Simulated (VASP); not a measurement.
## Interstitial N in a supercell of InRh

Aim: the formation energy and local structure of interstitial N in InRh. The start is a cell from a database of measured crystal structures.

Program: VASP 6.6.1. Level of theory: PBEsol; plane waves and PAW (In, Rh), in the first sound run; inputs show where later runs differ. Results are calculated unless marked as measured.

Most raw output is cut from this account.

**1. The host crystal**

The structure is cubic, space group Pm-3m (No. 221). The conventional cell has a = 3.196 Å, b = 3.196 Å, c = 3.196 Å, α = 90.00°, β = 90.00°, γ = 90.00°. In has 8 Rh at 2.77 Å nearest. Nearest to Rh lie 8 In at 2.77 Å. Farther neighbours are not listed.

**2. The host at zero pressure**

Cell and atoms are relaxed first, so that later runs start from this functional's own cell.

Contents of INCAR:

```
SYSTEM = InRh
PREC = Accurate
ENCUT = 400
EDIFF = 1E-06
NELM = 120
ISMEAR = 1
SIGMA = 0.15
LREAL = .FALSE.
ALGO = Normal
GGA = PS
NBANDS = 12
LORBIT = 11
LWAVE = .FALSE.
LCHARG = .FALSE.
KPAR = 4
IBRION = 2
NSW = 40
ISIF = 3
EDIFFG = -0.02
POTIM = 0.4
```

Contents of POSCAR:

```
InRh
1.0
    3.1960000000      0.0000000000      0.0000000000
    0.0000000000      3.1960000000      0.0000000000
    0.0000000000      0.0000000000      3.1960000000
In Rh
1 1
Direct
    0.5000000000      0.5000000000      0.5000000000
    0.0000000000      0.0000000000      0.0000000000
```

Contents of KPOINTS:

```
Automatic mesh
0
Gamma
10 10 10
0 0 0
```

PAW data sets: In and Rh (PBE family, release 64).

Started as:

```console
$ mpirun -np 4 vasp_std
```

Wall time 16 s (4 MPI ranks of AMD EPYC 7R43, shared host); peak memory 0.48 GiB.

The PAW data sets were made with PBE, which is usual practice but a small mismatch for other functionals. The data set In keeps the semicore shell frozen, which is cheaper and a little less accurate. The run keeps the 48 symmetry operations of its start, so it cannot find a distortion of lower symmetry.

Relaxation path:

```csv
step,energy less that of the first step (eV),largest force (eV/Å),pressure (GPa),volume (Å³)
1,0.0000,0.0000,-0.70,32.65
2,0.0000,0.0000,0.75,32.38
3,-0.0003,0.0000,0.01,32.52
```

```csv
"conventional cell, symmetrised",before,after,change
a (Å),3.196,3.192,-0.1 %
b (Å),3.196,3.192,-0.1 %
c (Å),3.196,3.192,-0.1 %
volume (Å³/atom),16.32,16.26,-0.4 %
```

Final coordinates:

```
In Rh
1.0
     3.19176    0.00000    0.00000
     0.00000    3.19176    0.00000
     0.00000    0.00000    3.19176
In Rh
1 1
Direct
  0.50000 0.50000 0.50000
  0.00000 0.00000 0.00000
```

Numbers from this step:

```
electronic cycles       : 21
electrons               : 12
free energy (TOTEN)     : -12.01 eV
energy at zero smearing : -12.01 eV
Fermi energy            : 9.501 eV
metallic                : yes
```

The run ended after 3 ionic steps, 0.000 eV below its first step, once forces and stress met EDIFFG = -0.02.

**3. The supercell without the defect**

System of this step: InRh. Symmetry: Pm-3m, No. 221, cubic system. The conventional cell has a = 3.192 Å, b = 3.192 Å, c = 3.192 Å, α = 90.00°, β = 90.00°, γ = 90.00°. Nearest to In lie 8 Rh at 2.76 Å. Nearest to Rh lie 8 In at 2.76 Å. Farther neighbours are not listed.

The same cell, mesh and cutoff without the defect give the energy to subtract and, in a gapped host, the band edges to count from, so that most errors cancel.

Contents of INCAR:

```
SYSTEM = InRh
PREC = Normal
ENCUT = 400
EDIFF = 1E-05
NELM = 120
ISMEAR = 1
SIGMA = 0.2
LREAL = Auto
ALGO = Fast
GGA = PS
LORBIT = 11
LWAVE = .FALSE.
LCHARG = .FALSE.
KPAR = 4
```

Contents of POSCAR:

```
InRh
1.0
    0.0000000000      6.3835207080      6.3835207080
    6.3835207080      0.0000000000      6.3835207080
    6.3835207080      6.3835207080      0.0000000000
In Rh
16 16
Direct
    0.1250000000      0.1250000000      0.1250000000
    0.6250000000      0.1250000000      0.1250000000
    0.1250000000      0.6250000000      0.1250000000
    0.1250000000      0.1250000000      0.6250000000
    0.3750000000      0.3750000000      0.3750000000
    0.6250000000      0.6250000000      0.1250000000
    0.6250000000      0.1250000000      0.6250000000
    0.8750000000      0.3750000000      0.3750000000
    0.1250000000      0.6250000000      0.6250000000
    0.3750000000      0.8750000000      0.3750000000
    0.3750000000      0.3750000000      0.8750000000
    0.6250000000      0.6250000000      0.6250000000
    0.8750000000      0.8750000000      0.3750000000
    0.8750000000      0.3750000000      0.8750000000
    0.3750000000      0.8750000000      0.8750000000
    0.8750000000      0.8750000000      0.8750000000
    0.0000000000      0.0000000000      0.0000000000
    0.5000000000      0.0000000000      0.0000000000
    0.0000000000      0.5000000000      0.0000000000
    0.0000000000      0.0000000000      0.5000000000
    0.2500000000      0.2500000000      0.2500000000
    0.5000000000      0.5000000000      0.0000000000
    0.5000000000      0.0000000000      0.5000000000
    0.7500000000      0.2500000000      0.2500000000
    0.0000000000      0.5000000000      0.5000000000
    0.2500000000      0.7500000000      0.2500000000
    0.2500000000      0.2500000000      0.7500000000
    0.5000000000      0.5000000000      0.5000000000
    0.7500000000      0.7500000000      0.2500000000
    0.7500000000      0.2500000000      0.7500000000
    0.2500000000      0.7500000000      0.7500000000
    0.7500000000      0.7500000000      0.7500000000
```

Contents of KPOINTS:

```
Automatic mesh
0
Gamma
3 3 3
0 0 0
```

Started as:

```console
$ mpirun -np 4 vasp_std
```

The job ended after 97 s (4 MPI ranks; peak memory 1.5 GiB).

The k-mesh is coarse for a metal.

Numbers from this step:

| Property | Result |
| --- | --- |
| electronic cycles | 17 |
| electrons | 192 |
| free energy (TOTEN) | -192.0108 eV |
| energy at zero smearing | -191.9869 eV |
| Fermi energy | 9.430 eV |

The host is treated as a metal, as its relaxation found a gap under 0.3 eV or none, and only the neutral defect is run.

**4. Relaxing the atoms**

This step: PBEsol; plane waves and PAW (N) (VASP 6.6.1).

System of this step: N2. The cell holds 2 atoms: 2 N. Its edges and angles: a = 11.000 Å, b = 11.500 Å, c = 14.000 Å, α = 90.0°, β = 90.0°, γ = 90.0°. Vacuum lies along a, b and c.

The reference for N is the N2 molecule, relaxed in a box at the cutoff of the large cell.

Contents of INCAR:

```
SYSTEM = N
PREC = Normal
ENCUT = 400
EDIFF = 1E-05
NELM = 120
ISMEAR = 0
SIGMA = 0.01
LREAL = Auto
ALGO = Fast
GGA = PS
NBANDS = 11
LORBIT = 11
LWAVE = .FALSE.
LCHARG = .FALSE.
NCORE = 4
IBRION = 2
NSW = 20
ISIF = 2
EDIFFG = -0.03
POTIM = 0.4
MAXMIX = 40
ISYM = 0
```

Contents of POSCAR:

```
N
1.0
   11.0000000000      0.0000000000      0.0000000000
    0.0000000000     11.5000000000      0.0000000000
    0.0000000000      0.0000000000     14.0000000000
N
2
Direct
    0.5000000000      0.5000000000      0.4607142900
    0.5000000000      0.5000000000      0.5392857100
```

Contents of KPOINTS:

```
Automatic mesh
0
Gamma
1 1 1
0 0 0
```

PAW data sets: N (PBE family, release 64).

Started as:

```console
$ mpirun -np 4 vasp_gam
```

It took 23 s on 4 MPI ranks; peak memory 0.77 GiB.

The steps of the relaxation:

```csv
step,energy less that of the first step (eV),largest force (eV/Å)
1,0.0000,2.5754
2,1.6180,14.1302
3,-0.0199,0.2434
4,-0.0200,0.0046
```

The relaxed structure:

```
N
1.0
    11.00000    0.00000    0.00000
     0.00000   11.50000    0.00000
     0.00000    0.00000   14.00000
N
2
Direct
  0.50000 0.50000 0.46015
  0.50000 0.50000 0.53985
```

Numbers from this step:

| Item | Value |
| --- | --- |
| electronic cycles | 45 |
| electrons | 10 |
| free energy (TOTEN) | -17.02 eV |
| gap between the highest filled and lowest empty level | 7.957 eV |

The run ended after 4 ionic steps, 0.020 eV below its first step, once the forces on the free atoms met EDIFFG = -0.03.

Energy at zero smearing: -17.01643 eV.

**5. Reference In**

This step: PBEsol; plane waves and PAW (In) (VASP 6.6.1).

System of this step: In. Symmetry: I4/mmm, No. 139, tetragonal system. The conventional cell has a = 3.246 Å, b = 3.246 Å, c = 4.939 Å, α = 90.00°, β = 90.00°, γ = 90.00°. Nearest to In lie 12 In at 3.25 to 3.37 Å.

In is not exchanged here; its energy serves the host's formation enthalpy.

Contents of INCAR:

```
SYSTEM = In
PREC = Normal
ENCUT = 400
EDIFF = 1E-05
NELM = 120
ISMEAR = 1
SIGMA = 0.1
LREAL = Auto
ALGO = Fast
GGA = PS
NBANDS = 7
LORBIT = 11
LWAVE = .FALSE.
LCHARG = .FALSE.
KPAR = 4
IBRION = 2
NSW = 25
ISIF = 3
EDIFFG = -0.02
POTIM = 0.4
```

Contents of POSCAR:

```
In
1.0
   -1.6228100628      1.6228100628      2.4694200000
    1.6228100628     -1.6228100628      2.4694200000
    1.6228100628      1.6228100628     -2.4694200000
In
1
Direct
    0.0000000000      0.0000000000      0.0000000000
```

Contents of KPOINTS:

```
Automatic mesh
0
Gamma
11 11 11
0 0 0
```

PAW data sets: In (PBE family, release 64).

Started as:

```console
$ mpirun -np 4 vasp_std
```

Wall time 22 s (4 MPI ranks); peak memory 0.38 GiB.

This run has no spin polarisation. Its electron count is odd, so without a moment it is a metal by construction. The run keeps the 16 symmetry operations of its start, so it cannot find a distortion of lower symmetry.

Step by step:

```csv
step,energy less that of the first step (eV),largest force (eV/Å),pressure (GPa),volume (Å³)
1,0.0000,0.0000,-0.50,26.01
2,-0.0006,0.0000,-0.07,25.77
3,-0.0006,0.0000,0.22,25.68
4,-0.0006,0.0000,0.20,25.72
5,-0.0006,0.0000,0.08,25.74
6,-0.0006,0.0000,0.06,25.73
7,-0.0006,0.0000,0.16,25.73
8,-0.0008,0.0000,0.06,25.73
9,-0.0017,0.0000,-0.01,25.73
10,-0.0019,0.0000,0.21,25.73
11,-0.0021,0.0000,0.10,25.73
12,-0.0021,0.0000,0.10,25.73
```

```csv
"conventional cell, symmetrised",before,after,change
a (Å),3.246,3.268,+0.7 %
b (Å),3.246,3.268,+0.7 %
c (Å),4.939,4.820,-2.4 %
volume (Å³/atom),26.01,25.73,-1.1 %
```

Final coordinates:

```xyz
1
Lattice="-1.6339 1.6339 2.4100 1.6339 -1.6339 2.4100 1.6339 1.6339 -2.4100" Properties=species:S:1:pos:R:3 pbc="T T T"
In    0.0000    0.0000    0.0000
```

Numbers from this step:

* electronic cycles: 37
* electrons: 3
* free energy (TOTEN): -2.972 eV
* energy at zero smearing: -2.972 eV
* Fermi energy: 4.987 eV

The run ended after 12 ionic steps, 0.002 eV below its first step, once forces and stress met EDIFFG = -0.02.

Energy at zero smearing: -2.97182 eV.

**6. Reference Rh**

This step: PBEsol; plane waves and PAW (Rh) (VASP 6.6.1).

System of this step: Rh. Symmetry: Fm-3m, No. 225, cubic system. The conventional cell has a = 3.800 Å, b = 3.800 Å, c = 3.800 Å, α = 90.00°, β = 90.00°, γ = 90.00°. Nearest to Rh lie 12 Rh at 2.69 Å.

Rh is not exchanged here; its energy serves the host's formation enthalpy.

Edit INCAR of step 5 so:

```diff
@@ -1,2 +1,2 @@
-SYSTEM = In
+SYSTEM = Rh
 PREC = Normal
@@ -10,3 +10,3 @@
 GGA = PS
-NBANDS = 7
+NBANDS = 10
 LORBIT = 11
```

Contents of POSCAR:

```
Rh
1.0
    0.0000000000      1.9000000000      1.9000000000
    1.9000000000      0.0000000000      1.9000000000
    1.9000000000      1.9000000000      0.0000000000
Rh
1
Direct
    0.0000000000      0.0000000000      0.0000000000
```

Contents of KPOINTS:

```
Automatic mesh
0
Gamma
12 12 12
0 0 0
```

Potentials, in the order of the species: Rh (PBE family, release 64).

Started as:

```console
$ mpirun -np 4 vasp_std
```

The job ended after 8.8 s (4 MPI ranks; peak memory 0.33 GiB).

Step by step:

```csv
step,energy less that of the first step (eV),largest force (eV/Å),pressure (GPa),volume (Å³)
1,0.0000,0.0000,-6.10,13.72
2,0.0151,0.0000,14.04,12.91
3,-0.0053,0.0000,0.88,13.42
4,-0.0054,0.0000,0.10,13.46
```

```csv
"conventional cell, symmetrised",before,after,change
a (Å),3.800,3.776,-0.6 %
b (Å),3.800,3.776,-0.6 %
c (Å),3.800,3.776,-0.6 %
volume (Å³/atom),13.72,13.46,-1.9 %
```

Final coordinates:

```cif
data_structure
_symmetry_space_group_name_H-M 'P 1'
_symmetry_Int_Tables_number 1
_cell_length_a 2.6699
_cell_length_b 2.6699
_cell_length_c 2.6699
_cell_angle_alpha 60.000
_cell_angle_beta 60.000
_cell_angle_gamma 60.000
_cell_volume 13.46
loop_
_atom_site_label
_atom_site_type_symbol
_atom_site_fract_x
_atom_site_fract_y
_atom_site_fract_z
_atom_site_occupancy
Rh1 Rh 0.00000 0.00000 0.00000 1
```

Numbers from this step:

```yaml
electronic_cycles: 27
electrons: 9
free_energy_toten: -8.162 eV
fermi_energy: 12.03 eV
```

The run ended after 4 ionic steps, 0.005 eV below its first step, once forces and stress met EDIFFG = -0.02.

Energy at zero smearing: -8.16195 eV.

**7. Relaxing the defect**

This step: PBEsol, no spin polarisation; plane waves and PAW (In, Rh, N) (VASP 6.6.1).

System of this step: In16Rh16N. The cell holds 33 atoms: 16 In, 16 Rh and 1 N. Its edges and angles: a = 9.028 Å, b = 9.028 Å, c = 9.028 Å, α = 60.0°, β = 60.0°, γ = 60.0°. It derives from InRh. Nearest the centre at fractional (0.188, 0.062, -0.062): N33 at 0.00 Å, In1 at 1.78 Å, Rh27 at 1.78 Å, In15 at 1.78 Å, Rh17 at 1.78 Å, In4 at 2.88 Å, Rh18 at 2.88 Å, Rh26 at 2.88 Å.

The host is treated as a metal, since its gap is under 0.3 eV or closed. The run keeps 4 symmetry operations, which cuts the number of k-points but bars distortions that break them. The atoms relax at the host's fixed cell.

Contents of INCAR:

```
SYSTEM = In16Rh16N
PREC = Normal
ENCUT = 400
EDIFF = 1E-05
NELM = 120
ISMEAR = 1
SIGMA = 0.2
LREAL = Auto
ALGO = Fast
GGA = PS
LORBIT = 11
LWAVE = .FALSE.
LCHARG = .TRUE.
KPAR = 4
IBRION = 2
NSW = 50
ISIF = 2
EDIFFG = -0.03
POTIM = 0.4
MAXMIX = 40
ISYM = 2
```

Contents of POSCAR:

```
In16Rh16N
1.0
    0.0000000000      6.3835207080      6.3835207080
    6.3835207080      0.0000000000      6.3835207080
    6.3835207080      6.3835207080      0.0000000000
In Rh N
16 16 1
Direct
    0.1250000000      0.1250000000      0.1250000000
    0.6250000000      0.1250000000      0.1250000000
    0.1250000000      0.6250000000      0.1250000000
    0.1250000000      0.1250000000      0.6250000000
    0.3750000000      0.3750000000      0.3750000000
    0.6250000000      0.6250000000      0.1250000000
    0.6250000000      0.1250000000      0.6250000000
    0.8750000000      0.3750000000      0.3750000000
    0.1250000000      0.6250000000      0.6250000000
    0.3750000000      0.8750000000      0.3750000000
    0.3750000000      0.3750000000      0.8750000000
    0.6250000000      0.6250000000      0.6250000000
    0.8750000000      0.8750000000      0.3750000000
    0.8750000000      0.3750000000      0.8750000000
    0.3750000000      0.8750000000      0.8750000000
    0.8750000000      0.8750000000      0.8750000000
    0.0000000000      0.0000000000      0.0000000000
    0.5000000000      0.0000000000      0.0000000000
    0.0000000000      0.5000000000      0.0000000000
    0.0000000000      0.0000000000      0.5000000000
    0.2500000000      0.2500000000      0.2500000000
    0.5000000000      0.5000000000      0.0000000000
    0.5000000000      0.0000000000      0.5000000000
    0.7500000000      0.2500000000      0.2500000000
    0.0000000000      0.5000000000      0.5000000000
    0.2500000000      0.7500000000      0.2500000000
    0.2500000000      0.2500000000      0.7500000000
    0.5000000000      0.5000000000      0.5000000000
    0.7500000000      0.7500000000      0.2500000000
    0.7500000000      0.2500000000      0.7500000000
    0.2500000000      0.7500000000      0.7500000000
    0.7500000000      0.7500000000      0.7500000000
    0.1875000000      0.0625000000      0.9375000000
```

Contents of KPOINTS:

```
Automatic mesh
0
Gamma
3 3 3
0 0 0
```

The projector-augmented-wave data sets are In, Rh and N (PBE family, release 64).

Started as:

```console
$ mpirun -np 4 vasp_std
```

Wall time 35 min (4 MPI ranks); peak memory 2.1 GiB.

This run has no spin polarisation, although Rh can carry a moment. Its electron count is odd, so without a moment it is a metal by construction. LASPH is off, so gradient terms of the non-spherical density inside the spheres are left out; for open d or f shells this can shift gaps and moments. The run keeps the 4 symmetry operations of its start, so it cannot find a distortion of lower symmetry.

The steps of the relaxation (22 of 28):

```csv
step,energy less that of the first step (eV),largest force (eV/Å)
1,0.0000,11.9331
2,-3.0638,4.9565
4,-4.1155,1.5045
5,-4.4101,0.7269
6,-4.4480,1.2680
7,-4.4663,1.0826
9,-4.5890,0.4739
10,-4.6431,0.4209
11,-4.7072,0.3075
13,-4.7435,0.1900
14,-4.7568,0.3640
15,-4.7811,0.2719
16,-4.7928,0.2225
18,-4.8150,0.1470
19,-4.8256,0.1314
20,-4.8277,0.1423
22,-4.8372,0.1069
23,-4.8418,0.0799
24,-4.8423,0.0757
25,-4.8448,0.0684
27,-4.8465,0.0339
28,-4.8465,0.0244
```

The atoms that moved most (Å):

```csv
atom,dx,dy,dz,length
N33,0.000,-0.759,0.000,0.759
Rh17,0.000,0.008,-0.368,0.368
Rh27,0.000,0.008,0.368,0.368
In11,0.024,0.047,0.055,0.076
In13,0.024,0.047,-0.055,0.076
In3,-0.024,0.047,-0.055,0.076
In7,-0.024,0.047,0.055,0.076
In15,-0.033,0.064,0.000,0.072
```

The relaxed structure:

```xyz
33
Lattice="0.0000 6.3835 6.3835 6.3835 0.0000 6.3835 6.3835 6.3835 0.0000" Properties=species:S:1:pos:R:3 pbc="T T T"
In    1.6291    1.6602    1.5959
In    1.6252    4.7848    4.7222
In    4.7638    1.6432    4.7327
In    4.7598    4.7777    1.5959
In    4.7583    4.7848    4.8531
In    4.7951    4.8235    7.9794
In    4.7638    8.0267    4.8426
In    4.7984    7.9907    7.9794
In    8.0087    4.7848    4.8531
In    7.9719    4.8235    7.9794
In    8.0032    8.0267    4.8426
In    7.9686    7.9907    7.9794
In    8.0032    8.0267   11.1162
In    8.0073   11.1612    7.9794
In   11.1380    8.0437    7.9794
In   11.1418   11.1683   11.1057
Rh    0.0000    0.0082   -0.3676
Rh    0.0000    3.1899    3.1916
Rh    3.1480    0.0249    3.1947
Rh    3.1990    3.2141    0.0124
Rh    3.1990    3.2141    3.1794
Rh    3.1846    3.2141    6.3959
Rh    3.2355    6.4084    3.1947
Rh    3.1480    6.4084    6.3806
Rh    6.3835    3.2531    3.2001
Rh    6.3835    3.1899    6.3837
Rh    6.3835    6.3917    3.5594
Rh    6.3835    6.4106    6.4453
Rh    6.3835    6.4106    9.5135
Rh    6.3835    9.6366    6.3752
Rh    9.6190    6.4084    6.3806
Rh    9.5681    9.5976    9.5629
N     6.3835    6.4221    1.5959
```

This step gave:

```
electronic cycles       : 208
electrons               : 197
free energy (TOTEN)     : -197.7442 eV
energy at zero smearing : -197.7324 eV
Fermi energy            : 9.537 eV
```

[end of part 1 of 2]

[Lines on the potential files, build, host, timing and source positions are cut from VASP's logs without a mark.]

[Logs are printed without paths, hosts, clocks, repeated set-up lines and the standing remarks that a program may print on its own settings, such as how far it seeks lower states.]

[Hosts, paths, dates, database ids (printed as entryN), source tags and the programs' standing remarks are cut or masked in the printed files.]

[Runs that stopped without an error message from VASP are left out.]

[In band tables of VASP the shares of atoms and orbitals are scaled to a sum of 1 inside the atoms' spheres.]
